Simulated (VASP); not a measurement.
# ZnPt (P4/mmm) in VASP: single point with r2SCAN

Aim: the single point of ZnPt with r2SCAN.

All numbers are computed with VASP 6.6.1; they aren't measurements. Logs are shortened: lines on timing, memory, paths and dates and some standing lists are left out, and cuts for length are marked.

**1. The cell of the first run**

It takes space group P4/mmm (No. 123, tetragonal). Conventional cell: a = 2.853 Å, b = 2.853 Å, c = 3.476 Å, α = 90.00°, β = 90.00°, γ = 90.00°. Within 3.5 Å of Zn (site symmetry 4/mmm) lie 8 Pt at 2.66 Å and 6 Zn at 2.85 to 3.48 Å. Pt (site symmetry 4/mmm) has 8 Zn at 2.66 Å and 6 Pt at 2.85 to 3.48 Å within 3.5 Å.

**2. Single point, r2SCAN**

Contents of POSCAR:

```
ZnPt
1.0
    2.8533879543      0.0000000000      0.0000000000
    0.0000000000      2.8533879543      0.0000000000
    0.0000000000      0.0000000000      3.4755433591
Zn Pt
1 1
Direct
    0.5000000000      0.5000000000      0.5000000000
    0.0000000000      0.0000000000      0.0000000000
```

Contents of INCAR.step1:

```
PREC     = Accurate       # precision mode
ENCUT    = 520            # plane-wave cutoff, eV
ISMEAR   = 0              # smearing method
SIGMA    = 0.1            # smearing width, eV
LREAL    = F              # projectors in reciprocal space
LASPH    = T              # aspherical terms in the spheres
NELM     = 100            # most SCF steps
NBANDS   = 18             # bands
GGA      = PE             # functional
ALGO     = Normal         # electronic algorithm
EDIFF    = 1E-4           # SCF threshold, eV
LWAVE    = T              # write WAVECAR
LCHARG   = F              # write CHGCAR
```

Contents of INCAR.step2:

```
PREC     = Accurate       # precision mode
ENCUT    = 520            # plane-wave cutoff, eV
EDIFF    = 1E-7           # SCF threshold, eV
ISMEAR   = 0              # smearing method
SIGMA    = 0.1            # smearing width, eV
LREAL    = F              # projectors in reciprocal space
LASPH    = T              # aspherical terms in the spheres
NELM     = 100            # most SCF steps
ALGO     = Normal         # electronic algorithm
ISIF     = 2              # what is computed and relaxed
LWAVE    = F              # write WAVECAR
LCHARG   = F              # write CHGCAR
METAGGA  = R2SCAN         # meta-GGA
LMIXTAU  = T            
NBANDS   = 18             # bands
ISTART   = 1
```

Contents of KPOINTS:

```
Automatic mesh
0
Gamma
  20 20 16
```

Potentials or basis: VASP PAW PBE potentials, release 64 (Zn, Pt).

The run is started by

```bash
cat potpaw_PBE.64/Zn/POTCAR potpaw_PBE.64/Pt/POTCAR > POTCAR
cp INCAR.step1 INCAR
mpirun -np 1 vasp_std > vasp.out
cp INCAR.step2 INCAR
mpirun -np 1 vasp_std > vasp.out
```

OUTCAR:

```text
PREC = Accurate
   ENCUT = 520
   EDIFF = 1E-7
   ISMEAR = 0
   LREAL = F
   LASPH = T
   NELM = 100
   ISIF = 2
   METAGGA = R2SCAN
   ISTART = 1

 ion  position               nearest neighbor table
   1  0.500  0.500  0.500-   2 2.66   2 2.66   2 2.66   2 2.66   2 2.66   2 2.66   2 2.66   2 2.66

   2  0.000  0.000  0.000-   1 2.66   1 2.66   1 2.66   1 2.66   1 2.66   1 2.66   1 2.66   1 2.66

  LATTYP: Found a simple tetragonal cell.
 ALAT       =     2.8533879543
 C/A-ratio  =     1.2180409446

  Lattice vectors:

 A1 = (   2.8533879543,   0.0000000000,   0.0000000000)
 A2 = (   0.0000000000,   2.8533879543,   0.0000000000)
 A3 = (   0.0000000000,   0.0000000000,   3.4755433591)

Analysis of symmetry for initial positions (statically):
=====================================================================
 Subroutine PRICEL returns:
 Original cell was already a primitive cell.

 Routine SETGRP: Setting up the symmetry group for a
 simple tetragonal supercell.

 Subroutine GETGRP returns: Found 16 space group operations
 (whereof 16 operations were pure point group operations)
 out of a pool of 16 trial point group operations.

The static configuration has the point symmetry D_4h.

Analysis of symmetry for dynamics (positions and initial velocities):
=====================================================================
 Subroutine PRICEL returns:
 Original cell was already a primitive cell.

 Routine SETGRP: Setting up the symmetry group for a
 simple tetragonal supercell.

 Subroutine GETGRP returns: Found 16 space group operations
 (whereof 16 operations were pure point group operations)
 out of a pool of 16 trial point group operations.

The dynamic configuration has the point symmetry D_4h.

 Subroutine INISYM returns: Found 16 space group operations
 (whereof 16 operations are pure point group operations),
 and found     1 'primitive' translations

----------------------------------------------------------------------------------------

                                     Primitive cell

  volume of cell :      28.2973

  direct lattice vectors                    reciprocal lattice vectors
     2.853387954  0.000000000  0.000000000     0.350460581  0.000000000  0.000000000
     0.000000000  2.853387954  0.000000000     0.000000000  0.350460581  0.000000000
     0.000000000  0.000000000  3.475543359     0.000000000  0.000000000  0.287724795

  length of vectors
     2.853387954  2.853387954  3.475543359     0.350460581  0.350460581  0.287724795

  position of ions in fractional coordinates (direct lattice)
     0.500000000  0.500000000  0.500000000
     0.000000000  0.000000000  0.000000000

  ion indices of the primitive-cell ions
   primitive index   ion index
                 1           1
                 2           2

----------------------------------------------------------------------------------------

 KPOINTS: Automatic mesh

Automatic generation of k-mesh.
 Grid dimensions read from file:
 generate k-points for:   20   20   16

 Generating k-lattice:

  Cartesian coordinates                     Fractional coordinates (reciprocal lattice)
     0.017523029  0.000000000  0.000000000     0.050000000  0.000000000  0.000000000
     0.000000000  0.017523029  0.000000000     0.000000000  0.050000000  0.000000000
     0.000000000  0.000000000  0.017982800     0.000000000  0.000000000  0.062500000

  Length of vectors
     0.017523029  0.017523029  0.017982800

  Shift w.r.t. Gamma in fractional coordinates (k-lattice)
     0.000000000  0.000000000  0.000000000

 Subroutine IBZKPT returns following result:
 ===========================================

 Found    594 irreducible k-points:

 Following reciprocal coordinates:
            Coordinates               Weight
  0.000000  0.000000  0.000000      1.000000
  0.050000  0.000000  0.000000      4.000000
  0.100000  0.000000  0.000000      4.000000
  0.150000  0.000000  0.000000      4.000000
  0.200000  0.000000  0.000000      4.000000
  0.250000  0.000000  0.000000      4.000000
[... 16 lines left out ...]
  0.150000  0.100000  0.000000      8.000000
  0.200000  0.100000  0.000000      8.000000
 [... further k-points ...]
   k-points           NKPTS =    594   k-points in BZ     NKDIM =    594   number of bands    NBANDS=     18
   number of dos      NEDOS =    301   number of ions     NIONS =      2
   total plane-waves  NPLWV =  16128
   dimension x,y,z NGX =    24 NGY =   24 NGZ =   28
   dimension x,y,z NGXF=    48 NGYF=   48 NGZF=   56
   ions per type =               1   1
   NGX,Y,Z   is equivalent  to a cutoff of  13.98, 13.98, 13.39 a.u.
   NGXF,Y,Z  is equivalent  to a cutoff of  27.97, 27.97, 26.79 a.u.
 SYSTEM =  unknown system
   PREC   = accura    normal or accurate (medium, high low for compatibility)
   ISTART =      1    job   : 0-new  1-cont  2-samecut
   ICHARG =      0    charge: 1-file 2-atom 10-const
   ISPIN  =      1    spin polarized calculation?
   LNONCOLLINEAR =      F non collinear calculations
   LSORBIT =      F    spin-orbit coupling
   LASPH  =      T    aspherical Exc in radial PAW
   ENCUT  =  520.0 eV  38.22 Ry    6.18 a.u.   5.31  5.31  6.46*2*pi/ulx,y,z
   NELM   =    100;   NELMIN=  2; NELMDL=  0     # of ELM steps
   EDIFF  = 0.1E-06   stopping-criterion for ELM
   LREAL  =      F    real-space projection
   EDIFFG = 0.1E-05   stopping-criterion for IOM
   NSW    =      0    number of steps for IOM
   IBRION =     -1    ionic relax: 0-MD 1-quasi-New 2-CG
   NFREE  =      0    steps in history (QN), initial steepest desc. (CG)
   ISIF   =      2    stress and relaxation
   ISYM   =      2    0-nonsym 1-usesym 2-fastsym
   POTIM  = 0.5000    time-step for ionic-motion
   TEBEG  =    0.0;   TEEND  =   0.0 temperature during run
   PSTRESS=    0.0 pullay stress
   NELECT =      22.0000    total number of electrons
   NUPDOWN=      -1.0000    fix difference up-down
   EMIN   =  10.00;   EMAX   =-10.00  energy-range for DOS
   EFERMI =   0.00;   METHOD = LEGACY
   ISMEAR =     0;   SIGMA  =   0.10  broadening in eV -4-tet -1-fermi 0-gaus
   EFERMI_NEDOS =   21; number of points for ismear=-14 and -15
   IALGO  =     38    algorithm
   IMIX   =      4    mixing-type and parameters
     AMIX     =   0.40;   BMIX     =  1.00
     AMIX_MAG =   1.60;   BMIX_MAG =  1.00
  volume/ion in A,a.u.               =      14.15        95.48
  Fermi-wavevector in a.u.,A,eV,Ry     =   1.505339  2.844678 30.831415  2.266045
  Thomas-Fermi vector in A             =   2.616201
   LORBIT       =      0    0 simple, 1 ext, 2 COOP (PROOUT), +10 PAW based schemes
   METAGGA = R2SCAN    functional components
   LHFCALC =     F    Hartree Fock is set to
   AEXX    =    0.0000 exact exchange contribution
   IVDW    =     0    specifies the selected vdW correction
   LEPSILON=     F    determine dielectric tensor
   LRPA    =     F    only Hartree local field effects (RPA)
 non-spin polarized calculation
 Gauss-broadening in eV      SIGMA  =   0.10
  energy-cutoff  :      520.00
  volume of cell :       28.30
 maximum number of plane-waves:       778
 NGX is ok and might be reduce to    24
   NGX = 11   NGY = 11   NGZ = 13

 number of electron      22.0000013 magnetization

 Free energy of the ion-electron system (eV)
  ---------------------------------------------------
  ext. energy  EPLUGINS =         0.00000000
  ---------------------------------------------------
  free energy    TOTEN  =       -61.65711879 eV

  energy without entropy =      -61.65510559  energy(sigma->0) =      -61.65611219

 E-fermi :   7.4633     XC(G=0): -14.0659

 val. band max:        7.4598771614   @ k =   0.3000   0.1500   0.4375
 cond. band min:       7.4639982190   @ k =   0.5000   0.4500   0.3125
 fundamental gap:      0.0041210576
 Fermi energy:         7.4633038521

 k-point     1 :       0.0000    0.0000    0.0000
  band No.  band energies     occupation
      1      -3.4442      2.00000
      2      -0.6659      2.00000
      3      -0.6230      2.00000
      4       0.1767      2.00000
      5       0.1767      2.00000
      6       0.4099      2.00000
[... 10 lines left out ...]
     17      23.8986      0.00000
     18      25.7359      0.00000

 k-point     2 :       0.0500    0.0000    0.0000
  band No.  band energies     occupation
      1      -3.3858      2.00000
      2      -0.6487      2.00000
      3      -0.6078      2.00000
      4       0.1715      2.00000
      5       0.1814      2.00000
      6       0.4049      2.00000
[... 10 lines left out ...]
     17      24.1966      0.00000
     18      25.7724      0.00000

 k-point     3 :       0.1000    0.0000    0.0000
  band No.  band energies     occupation
      1      -3.2125      2.00000
      2      -0.6052      2.00000
      3      -0.5573      2.00000
      4       0.1565      2.00000
      5       0.1951      2.00000
      6       0.3903      2.00000
[... 10 lines left out ...]
     17      25.3084      0.00000
     18      25.8432      0.00000

 k-point     4 :       0.1500    0.0000    0.0000
  band No.  band energies     occupation
      1      -2.9298      2.00000
      2      -0.5478      2.00000
      3      -0.4692      2.00000
      4       0.1337      2.00000
      5       0.2167      2.00000
      6       0.3678      2.00000
[... 375 lines left out ...]
      4       0.1204      2.00000
      5       0.2188      2.00000
      6       0.3703      2.00000
[... 10 lines left out ...]
     17      25.3155      0.00000
     18      26.0328      0.00000

 k-point    23 :       0.1500    0.1000    0.0000
  band No.  band energies     occupation
      1      -2.7063      2.00000
      2      -0.4762      2.00000
      3      -0.4299      2.00000
      4       0.0906      2.00000
      5       0.2339      2.00000
      6       0.3483      2.00000
[... 10 lines left out ...]
     17      26.0892      0.00000
     18      26.4852      0.00000

 k-point    24 :       0.2000    0.1000    0.0000
  band No.  band energies     occupation
      1      -2.3317      2.00000
      2      -0.4111      2.00000
      3      -0.3248      2.00000
      4       0.0584      2.00000
      5       0.2473      2.00000
      6       0.3234      2.00000
[... 10 lines left out ...]
     17      25.6770      0.00000
     18      27.6788      0.00000

 [... further k-points ...]

------------------------ aborting loop because EDIFF is reached ----------------------------------------

  FORCE on cell =-STRESS in cart. coord.  units (eV):
  Direction    XX          YY          ZZ          XY          YZ          ZX
  --------------------------------------------------------------------------------------
  -------------------------------------------------------------------------------------
  Total        0.1496709      0.1496709      0.1804438      0.0000000      0.0000000      0.0000000
  in kB        8.4742977      8.4742977     10.2166442      0.0000000      0.0000000      0.0000000
  external PRESSURE =       9.0550799 kB  Pullay stress =       0.0000000 kB

 VOLUME and BASIS-vectors are now :
 -----------------------------------------------------------------------------
  energy-cutoff  :      520.00
  volume of cell :       28.30
      direct lattice vectors                 reciprocal lattice vectors
     2.853387954  0.000000000  0.000000000     0.350460581  0.000000000  0.000000000
     0.000000000  2.853387954  0.000000000     0.000000000  0.350460581  0.000000000
     0.000000000  0.000000000  3.475543359     0.000000000  0.000000000  0.287724795

 POSITION                                       TOTAL-FORCE (eV/Angst)
 -----------------------------------------------------------------------------------
      1.42669      1.42669      1.73777         0.000000      0.000000      0.000000
      0.00000      0.00000      0.00000         0.000000      0.000000      0.000000
 -----------------------------------------------------------------------------------
    total drift:                                0.000000      0.000000     -0.000000

  FREE ENERGIE OF THE ION-ELECTRON SYSTEM (eV)
  ---------------------------------------------------
  free  energy   TOTEN  =       -61.6571187890 eV

  energy  without entropy=      -61.6551055930  energy(sigma->0) =      -61.65611219
```

Run time: 8.6 min. Hardware: 1 thread of Intel Xeon Platinum 8488C (Sapphire Rapids), shared host; peak memory 0.41 GiB.

Results:

* Free energy: -61.6571 eV
* Pressure: 0.9 GPa
* Band gap on the k mesh: zero (bands 11 and 12 overlap by 5.25 eV)

Caveat: the PAW data sets were made with another functional, which shifts forces and pressure a little; spin-orbit coupling is left out, which moves the levels of the heavy elements.
